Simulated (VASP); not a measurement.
# Al in VASP: notebook

The runs below take Al through single point, relaxation of the atoms, with LDA.

Everything below comes from runs of VASP 6.6.1. Logs are shortened: lines on timing, memory, paths and dates and some standing lists are left out, and cuts for length are marked.

## (1) The cell of the first run

The cell holds a slab with vacuum, 4 atoms: a = 2.817 Å, b = 3.984 Å, c = 18.226 Å, α = 90.00°, β = 90.00°, γ = 90.00°.

## (2) Single point, LDA

Input file INCAR:

```
SYSTEM = Al
PREC = Accurate ; ENCUT = 520
EDIFF = 1E-7 ; ISMEAR = 0
SIGMA = 0.1 ; LREAL = .FALSE.
LASPH = .TRUE. ; NELM = 100
ALGO = Normal ; ISIF = 2
LWAVE = .FALSE. ; LCHARG = .FALSE.
LDIPOL = .TRUE. ; IDIPOL = 3
DIPOL = 0.5 0.5 0.500 ; NBANDS = 14
```

Input file KPOINTS:

```
regular mesh
0
G
  10 7 1
  0 0 0
```

Input file POSCAR:

```
Al
1.0
    2.8171865510      0.0000000000      0.0000000000
    0.0000000000      3.9841034282      0.0000000000
    0.0000000000      0.0000000000     18.2257798265
Al
4
Direct
    0.5000000000      0.5000000000      0.3840713575
    0.0000000000      0.0000000000      0.4613571192
    0.5000000000      0.5000000000      0.5406565496
    0.0000000000      0.0000000000      0.6129949848
```

Potentials or basis: VASP PAW LDA potentials, release 64 (Al).

Run with:

```
$ cat potpaw_LDA.64/Al/POTCAR > POTCAR
$ mpirun -np 1 vasp_std > vasp.out
```

OUTCAR:

```text
SYSTEM = Al
   PREC = Accurate
   ENCUT = 520
   EDIFF = 1E-7
   ISMEAR = 0
   LREAL = .FALSE.
   LASPH = .TRUE.
   NELM = 100
   ISIF = 2

 ion  position               nearest neighbor table
   1  0.500  0.500  0.384-   2 2.82   2 2.82   2 2.82   2 2.82   3 2.85
   2  0.000  0.000  0.461-   4 2.76   1 2.82   1 2.82   1 2.82   1 2.82   3 2.84   3 2.84   3 2.84
                             3 2.84
   3  0.500  0.500  0.541-   4 2.77   4 2.77   4 2.77   4 2.77   2 2.84   2 2.84   2 2.84   2 2.84
                             1 2.85
   4  0.000  0.000  0.613-   2 2.76   3 2.77   3 2.77   3 2.77   3 2.77

  LATTYP: Found a simple orthorhombic cell.
 ALAT       =     2.8171865510
 B/A-ratio  =     1.4142135624
 C/A-ratio  =     6.4694969597

  Lattice vectors:

 A1 = (   2.8171865510,   0.0000000000,   0.0000000000)
 A2 = (   0.0000000000,   3.9841034282,   0.0000000000)
 A3 = (   0.0000000000,   0.0000000000,  18.2257798265)

Analysis of symmetry for initial positions (statically):
=====================================================================
 Subroutine PRICEL returns:
 Original cell was already a primitive cell.

 Routine SETGRP: Setting up the symmetry group for a
 simple orthorhombic supercell.

 Subroutine GETGRP returns: Found  4 space group operations
 (whereof  4 operations were pure point group operations)
 out of a pool of  8 trial point group operations.

The static configuration has the point symmetry C_2v.

Analysis of symmetry for dynamics (positions and initial velocities):
=====================================================================
 Subroutine PRICEL returns:
 Original cell was already a primitive cell.

 Routine SETGRP: Setting up the symmetry group for a
 simple orthorhombic supercell.

 Subroutine GETGRP returns: Found  4 space group operations
 (whereof  4 operations were pure point group operations)
 out of a pool of  8 trial point group operations.

The dynamic configuration has the point symmetry C_2v.

 Subroutine INISYM returns: Found  4 space group operations
 (whereof  4 operations are pure point group operations),
 and found     1 'primitive' translations

----------------------------------------------------------------------------------------

                                     Primitive cell

  volume of cell :     204.5655

  direct lattice vectors                    reciprocal lattice vectors
     2.817186551  0.000000000  0.000000000     0.354964069  0.000000000  0.000000000
     0.000000000  3.984103428  0.000000000     0.000000000  0.250997500  0.000000000
     0.000000000  0.000000000 18.225779826     0.000000000  0.000000000  0.054867337

  length of vectors
     2.817186551  3.984103428 18.225779826     0.354964069  0.250997500  0.054867337

  position of ions in fractional coordinates (direct lattice)
     0.500000000  0.500000000  0.384071357
     0.000000000  0.000000000  0.461357119
     0.500000000  0.500000000  0.540656550
     0.000000000  0.000000000  0.612994985

  ion indices of the primitive-cell ions
   primitive index   ion index
                 1           1
                 2           2
                 3           3
                 4           4

----------------------------------------------------------------------------------------

 KPOINTS: regular mesh

Automatic generation of k-mesh.
 Grid dimensions read from file:
 generate k-points for:   10    7    1

 Generating k-lattice:

  Cartesian coordinates                     Fractional coordinates (reciprocal lattice)
     0.035496407  0.000000000  0.000000000     0.100000000  0.000000000  0.000000000
     0.000000000  0.035856786  0.000000000     0.000000000  0.142857143  0.000000000
     0.000000000  0.000000000  0.054867337     0.000000000  0.000000000  1.000000000

  Length of vectors
     0.035496407  0.035856786  0.054867337

  Shift w.r.t. Gamma in fractional coordinates (k-lattice)
     0.000000000  0.000000000  0.000000000

 Subroutine IBZKPT returns following result:
 ===========================================

 Found     24 irreducible k-points:

 Following reciprocal coordinates:
            Coordinates               Weight
  0.000000  0.000000  0.000000      1.000000
  0.100000  0.000000  0.000000      2.000000
  0.200000  0.000000  0.000000      2.000000
  0.300000  0.000000  0.000000      2.000000
  0.400000  0.000000  0.000000      2.000000
  0.500000  0.000000  0.000000      1.000000
[... 16 lines left out ...]
  0.400000  0.428571  0.000000      4.000000
  0.500000  0.428571  0.000000      2.000000
   k-points           NKPTS =     24   k-points in BZ     NKDIM =     24   number of bands    NBANDS=     14
   number of dos      NEDOS =    301   number of ions     NIONS =      4
   total plane-waves  NPLWV = 100800
   dimension x,y,z NGX =    24 NGY =   30 NGZ =  140
   dimension x,y,z NGXF=    48 NGYF=   60 NGZF=  280
   ions per type =               4
   NGX,Y,Z   is equivalent  to a cutoff of  14.16, 12.52, 12.77 a.u.
   NGXF,Y,Z  is equivalent  to a cutoff of  28.33, 25.04, 25.54 a.u.
 SYSTEM =  Al
   PREC   = accura    normal or accurate (medium, high low for compatibility)
   ISTART =      0    job   : 0-new  1-cont  2-samecut
   ICHARG =      2    charge: 1-file 2-atom 10-const
   ISPIN  =      1    spin polarized calculation?
   LNONCOLLINEAR =      F non collinear calculations
   LSORBIT =      F    spin-orbit coupling
   LASPH  =      T    aspherical Exc in radial PAW
   ENCUT  =  520.0 eV  38.22 Ry    6.18 a.u.   5.24  7.41 33.89*2*pi/ulx,y,z
   NELM   =    100;   NELMIN=  2; NELMDL= -5     # of ELM steps
   EDIFF  = 0.1E-06   stopping-criterion for ELM
   LREAL  =      F    real-space projection
   EDIFFG = 0.1E-05   stopping-criterion for IOM
   NSW    =      0    number of steps for IOM
   IBRION =     -1    ionic relax: 0-MD 1-quasi-New 2-CG
   NFREE  =      0    steps in history (QN), initial steepest desc. (CG)
   ISIF   =      2    stress and relaxation
   ISYM   =      2    0-nonsym 1-usesym 2-fastsym
   POTIM  = 0.5000    time-step for ionic-motion
   TEBEG  =    0.0;   TEEND  =   0.0 temperature during run
   PSTRESS=    0.0 pullay stress
   NELECT =      12.0000    total number of electrons
   NUPDOWN=      -1.0000    fix difference up-down
   EMIN   =  10.00;   EMAX   =-10.00  energy-range for DOS
   EFERMI =   0.00;   METHOD = LEGACY
   ISMEAR =     0;   SIGMA  =   0.10  broadening in eV -4-tet -1-fermi 0-gaus
   EFERMI_NEDOS =   21; number of points for ismear=-14 and -15
   IALGO  =     38    algorithm
   IMIX   =      4    mixing-type and parameters
     AMIX     =   0.40;   BMIX     =  1.00
     AMIX_MAG =   1.60;   BMIX_MAG =  1.00
  volume/ion in A,a.u.               =      51.14       345.12
  Fermi-wavevector in a.u.,A,eV,Ry     =   0.636099  1.202052  5.505210  0.404621
  Thomas-Fermi vector in A             =   1.700655
   LORBIT       =      0    0 simple, 1 ext, 2 COOP (PROOUT), +10 PAW based schemes
   GGA     = CA    functional components
   LHFCALC =     F    Hartree Fock is set to
   AEXX    =    0.0000 exact exchange contribution
   IVDW    =     0    specifies the selected vdW correction
   LEPSILON=     F    determine dielectric tensor
   LRPA    =     F    only Hartree local field effects (RPA)
 non-spin polarized calculation
 Gauss-broadening in eV      SIGMA  =   0.10
  energy-cutoff  :      520.00
  volume of cell :      204.57
 maximum number of plane-waves:      5546
 NGX is ok and might be reduce to    24
   NGX = 11   NGY = 15   NGZ = 67

 dipolmoment           0.000000      0.000000      0.000097 electrons x Angstroem

 number of electron      12.0000000 magnetization

 dipolmoment           0.000000      0.000000     -0.000376 electrons x Angstroem

 Free energy of the ion-electron system (eV)
  ---------------------------------------------------
  ext. energy  EPLUGINS =         0.00000000
  ---------------------------------------------------
  free energy    TOTEN  =       -15.26447786 eV

  energy without entropy =      -15.25468354  energy(sigma->0) =      -15.25958070

 E-fermi :  -0.2706     XC(G=0):  -4.4308

 val. band max:       -0.3284720705   @ k =   0.4000   0.4286   0.0000
 cond. band min:      -0.2543731581   @ k =   0.5000   0.1429   0.0000
 fundamental gap:      0.0740989124
 Fermi energy:        -0.2705590270

 k-point     1 :       0.0000    0.0000    0.0000
  band No.  band energies     occupation
      1     -10.7709      2.00000
      2      -8.2466      2.00000
      3      -4.8759      2.00000
      4      -2.4530      2.00000
      5      -1.7663      2.00000
      6      -0.8721      2.00000
      7      -0.0651      0.00366
      8       1.0469      0.00000
      9       2.0169      0.00000
     10       3.4849      0.00000
     11       3.5274      0.00000
     12       3.9181      0.00000
     13       5.4641      0.00000
     14       5.7109      0.00000

 k-point     2 :       0.1000    0.0000    0.0000
  band No.  band energies     occupation
      1     -10.5858      2.00000
      2      -8.0633      2.00000
      3      -4.6956      2.00000
      4      -2.2839      2.00000
      5      -1.5982      2.00000
      6      -0.6985      2.00000
      7       0.1040      0.00000
      8       1.2215      0.00000
      9       2.1574      0.00000
     10       3.3273      0.00000
     11       3.6549      0.00000
     12       4.0279      0.00000
     13       4.0946      0.00000
     14       5.6046      0.00000
[... 343 lines left out ...]
      1      -6.2037      2.00000
      2      -4.9757      2.00000
      3      -3.7181      2.00000
      4      -2.5998      2.00000
      5      -2.5844      2.00000
      6      -1.4727      2.00000
      7      -0.3285      1.58722
      8       0.0804      0.00000
      9       0.5916      0.00000
     10       1.1148      0.00000
     11       2.8801      0.00000
     12       3.6936      0.00000
     13       3.9468      0.00000
     14       4.8456      0.00000

 k-point    24 :       0.5000    0.4286    0.0000
  band No.  band energies     occupation
      1      -4.6399      2.00000
      2      -4.6103      2.00000
      3      -3.3966      2.00000
      4      -3.3294      2.00000
      5      -2.1964      2.00000
      6      -2.1749      2.00000
      7      -0.7469      2.00000
      8      -0.6909      2.00000
      9       1.2478      0.00000
     10       1.2616      0.00000
     11       2.2202      0.00000
     12       2.2327      0.00000
     13       5.1065      0.00000
     14       5.1537      0.00000

------------------------ aborting loop because EDIFF is reached ----------------------------------------

 vacuum level on the upper side and lower side of the slab       (xc-potential included)        -0.064        -0.084

  FORCE on cell =-STRESS in cart. coord.  units (eV):
  Direction    XX          YY          ZZ          XY          YZ          ZX
  --------------------------------------------------------------------------------------
  -------------------------------------------------------------------------------------
  Total       -3.3282648     -1.1607158     -0.2400339      0.0000000      0.0000000      0.0000000
  in kB      -26.0673047     -9.0908425     -1.8799697      0.0000000      0.0000000      0.0000000
  external PRESSURE =     -12.3460390 kB  Pullay stress =       0.0000000 kB

 VOLUME and BASIS-vectors are now :
 -----------------------------------------------------------------------------
  energy-cutoff  :      520.00
  volume of cell :      204.57
      direct lattice vectors                 reciprocal lattice vectors
     2.817186551  0.000000000  0.000000000     0.354964069  0.000000000  0.000000000
     0.000000000  3.984103428  0.000000000     0.000000000  0.250997500  0.000000000
     0.000000000  0.000000000 18.225779826     0.000000000  0.000000000  0.054867337

 POSITION                                       TOTAL-FORCE (eV/Angst)
 -----------------------------------------------------------------------------------
      1.40859      1.99205      7.00000         0.000000      0.000000      0.233257
      0.00000      0.00000      8.40859         0.000000      0.000000     -0.270440
      1.40859      1.99205      9.85389         0.000000      0.000000      0.008843
      0.00000      0.00000     11.17231         0.000000      0.000000      0.028340
 -----------------------------------------------------------------------------------
    total drift:                               -0.000000     -0.000000     -0.000004

  FREE ENERGIE OF THE ION-ELECTRON SYSTEM (eV)
  ---------------------------------------------------
  free  energy   TOTEN  =       -15.2644778593 eV

  energy  without entropy=      -15.2546835447  energy(sigma->0) =      -15.25958070

 vacuum level on the upper side and lower side of the slab         3.916         3.886
```

Run time: 1.9 min. Hardware: 1 thread of Intel Xeon Platinum 8375C at 2.90GHz (Ice Lake), shared host; peak memory 0.25 GiB.

What came out:

* Free energy: -15.2645 eV
* Largest force: 0.270 eV/Å
* Band gap on the k mesh: zero (band 6 reaches 0.26 eV, above the bottom of band 7 at -0.75 eV)

Forces in eV/Å, atoms in the order of the input:
```
Al   0.000  0.000  0.233
Al   0.000  0.000 -0.270
Al   0.000  0.000  0.009
Al   0.000  0.000  0.028
```

## (3) Relaxation of the atoms, LDA

Input file INCAR:

```
SYSTEM = Al
  PREC = Accurate
  ENCUT = 520
  EDIFF = 1E-7
  ISMEAR = 0
  SIGMA = 0.1
  LREAL = .FALSE.
  LASPH = .TRUE.
  NELM = 100
  ALGO = Normal
  ISIF = 2
  LWAVE = .FALSE.
  LCHARG = .FALSE.
  LDIPOL = .TRUE.
  IDIPOL = 3
  DIPOL = 0.5 0.5 0.500
  GGA = CA
  IBRION = 2
  NSW = 70
  EDIFFG = -0.03
```

Input file KPOINTS:

```
Automatic mesh
0
G
  10 7 1
  0 0 0
```

Input file POSCAR:

```
Al
1.0
    2.8171865510      0.0000000000      0.0000000000
    0.0000000000      3.9841034282      0.0000000000
    0.0000000000      0.0000000000     18.2257798265
Al
4
Selective dynamics
Direct
    0.5000000000      0.5000000000      0.3840713575  F F F
    0.0000000000      0.0000000000      0.4613571192  F F F
    0.5000000000      0.5000000000      0.5386428808  T T T
    0.0000000000      0.0000000000      0.6159286425  T T T
```

Potentials or basis: VASP PAW LDA potentials, release 64 (Al).

Run with:

```
$ cat potpaw_LDA.64/Al/POTCAR > POTCAR
$ mpirun -np 1 vasp_std > vasp.out
```

OUTCAR:

```text
SYSTEM = Al
   PREC = Accurate
   ENCUT = 520
   EDIFF = 1E-7
   ISMEAR = 0
   LREAL = .FALSE.
   LASPH = .TRUE.
   NELM = 100
   ISIF = 2
   GGA = CA
   IBRION = 2
   NSW = 70
   EDIFFG = -0.03

 ion  position               nearest neighbor table
   1  0.500  0.500  0.384-   3 2.82   2 2.82   2 2.82   2 2.82   2 2.82
   2  0.000  0.000  0.461-   3 2.82   3 2.82   3 2.82   3 2.82   4 2.82   1 2.82   1 2.82   1 2.82
                             1 2.82
   3  0.500  0.500  0.539-   2 2.82   2 2.82   2 2.82   2 2.82   1 2.82   4 2.82   4 2.82   4 2.82
                             4 2.82
   4  0.000  0.000  0.616-   2 2.82   3 2.82   3 2.82   3 2.82   3 2.82

  LATTYP: Found a simple orthorhombic cell.
 ALAT       =     2.8171865510
 B/A-ratio  =     1.4142135624
 C/A-ratio  =     6.4694969597

  Lattice vectors:

 A1 = (   2.8171865510,   0.0000000000,   0.0000000000)
 A2 = (   0.0000000000,   3.9841034282,   0.0000000000)
 A3 = (   0.0000000000,   0.0000000000,  18.2257798265)

Analysis of symmetry for initial positions (statically):
=====================================================================
 Subroutine PRICEL returns:
 Original cell was already a primitive cell.

 Routine SETGRP: Setting up the symmetry group for a
[... 266 lines left out ...]

 number of electron      12.0000000 magnetization

 dipolmoment           0.000000      0.000000     -0.000349 electrons x Angstroem

 Free energy of the ion-electron system (eV)
  ---------------------------------------------------
  ext. energy  EPLUGINS =         0.00000000
  ---------------------------------------------------
  free energy    TOTEN  =       -15.26463489 eV

  energy without entropy =      -15.25546723  energy(sigma->0) =      -15.26005106

 E-fermi :  -0.2635     XC(G=0):  -4.4248

 val. band max:       -0.3259980024   @ k =   0.4000   0.4286   0.0000
 cond. band min:      -0.2586428648   @ k =   0.5000   0.1429   0.0000
 fundamental gap:      0.0673551376
 Fermi energy:        -0.2635196749

 k-point     1 :       0.0000    0.0000    0.0000
  band No.  band energies     occupation
      1     -10.7426      2.00000
      2      -8.2416      2.00000
      3      -4.8816      2.00000
      4      -2.4219      2.00000
      5      -1.7779      2.00000
      6      -0.8422      2.00000
      7      -0.0586      0.00376
      8       1.0351      0.00000
      9       2.0139      0.00000
     10       3.4805      0.00000
[... 287 lines left out ...]
 k-point    24 :       0.5000    0.4286    0.0000
  band No.  band energies     occupation
      1      -4.6093      2.00000
      2      -4.5824      2.00000
      3      -3.3636      2.00000
      4      -3.3020      2.00000
      5      -2.1914      2.00000
      6      -2.1720      2.00000
      7      -0.7422      2.00000
      8      -0.6909      2.00000
      9       1.2480      0.00000
     10       1.2603      0.00000

------------------------ aborting loop because EDIFF is reached ----------------------------------------

 vacuum level on the upper side and lower side of the slab       (xc-potential included)        -0.011        -0.005

  FORCE on cell =-STRESS in cart. coord.  units (eV):
  Direction    XX          YY          ZZ          XY          YZ          ZX
  --------------------------------------------------------------------------------------
  -------------------------------------------------------------------------------------
  Total       -3.3285467     -1.2414889     -0.3849230      0.0000000      0.0000000      0.0000000
  in kB      -26.0695120     -9.7234656     -3.0147556      0.0000000      0.0000000      0.0000000
  external PRESSURE =     -12.9359111 kB  Pullay stress =       0.0000000 kB
[... 19 lines left out ...]
  FREE ENERGIE OF THE ION-ELECTRON SYSTEM (eV)
  ---------------------------------------------------
  free  energy   TOTEN  =       -15.2646348857 eV

  energy  without entropy=      -15.2554672326  energy(sigma->0) =      -15.26005106

 reached required accuracy - stopping structural energy minimisation

 vacuum level on the upper side and lower side of the slab         3.940         3.944
```

OSZICAR:

```text
N       E                     dE             d eps       ncg     rms          rms(c)
DAV:   1     0.339154787847E+02    0.33915E+02   -0.37146E+03   480   0.818E+02
DAV:   2    -0.143130042513E+02   -0.48228E+02   -0.45053E+02   752   0.117E+02
DAV:   3    -0.161099678922E+02   -0.17970E+01   -0.16997E+01   602   0.238E+01
[... 43 lines left out ...]
DAV:   9    -0.152646320690E+02   -0.89924E-06   -0.93518E-08   490   0.183E-03    0.583E-04
DAV:  10    -0.152646335055E+02   -0.14365E-05   -0.17341E-07   438   0.145E-03    0.252E-04
DAV:  11    -0.152646343566E+02   -0.85110E-06   -0.12424E-07   458   0.111E-03    0.238E-04
DAV:  12    -0.152646347882E+02   -0.43155E-06   -0.71555E-08   442   0.860E-04    0.101E-04
DAV:  13    -0.152646348857E+02   -0.97528E-07   -0.97749E-09   368   0.421E-04
   3 F= -.15264635E+02 E0= -.15260051E+02  d E =-.922508E-02
```

Run time: 3 min. Hardware: 1 thread of Intel Xeon Platinum 8375C at 2.90GHz (Ice Lake), shared host; peak memory 0.25 GiB.

What came out:

```yaml
Free_energy: -15.2646 eV
Energy_gained_by_relaxing: 2.3 meV/atom
Ionic_steps: 3
Band_gap_on_the_k_mesh: zero (band 6 reaches 0.29 eV, above the bottom of band 7 at -0.74 eV)
```

The path:
```csv
step,energy change (eV),largest force on free atoms (eV/Å),pressure (GPa)
1,0.0000,0.2391,-1.36
2,-0.0040,0.1755,-1.35
3,-0.0092,0.0121,-1.29
```

Final structure:
```xyz
4
Lattice="2.8172 0.0000 0.0000 0.0000 3.9841 0.0000 0.0000 0.0000 18.2258" Properties=species:S:1:pos:R:3 pbc="T T T"
Al    1.4086    1.9921    7.0000
Al    0.0000    0.0000    8.4086
Al    1.4086    1.9921    9.8626
Al    0.0000    0.0000   11.1883
```
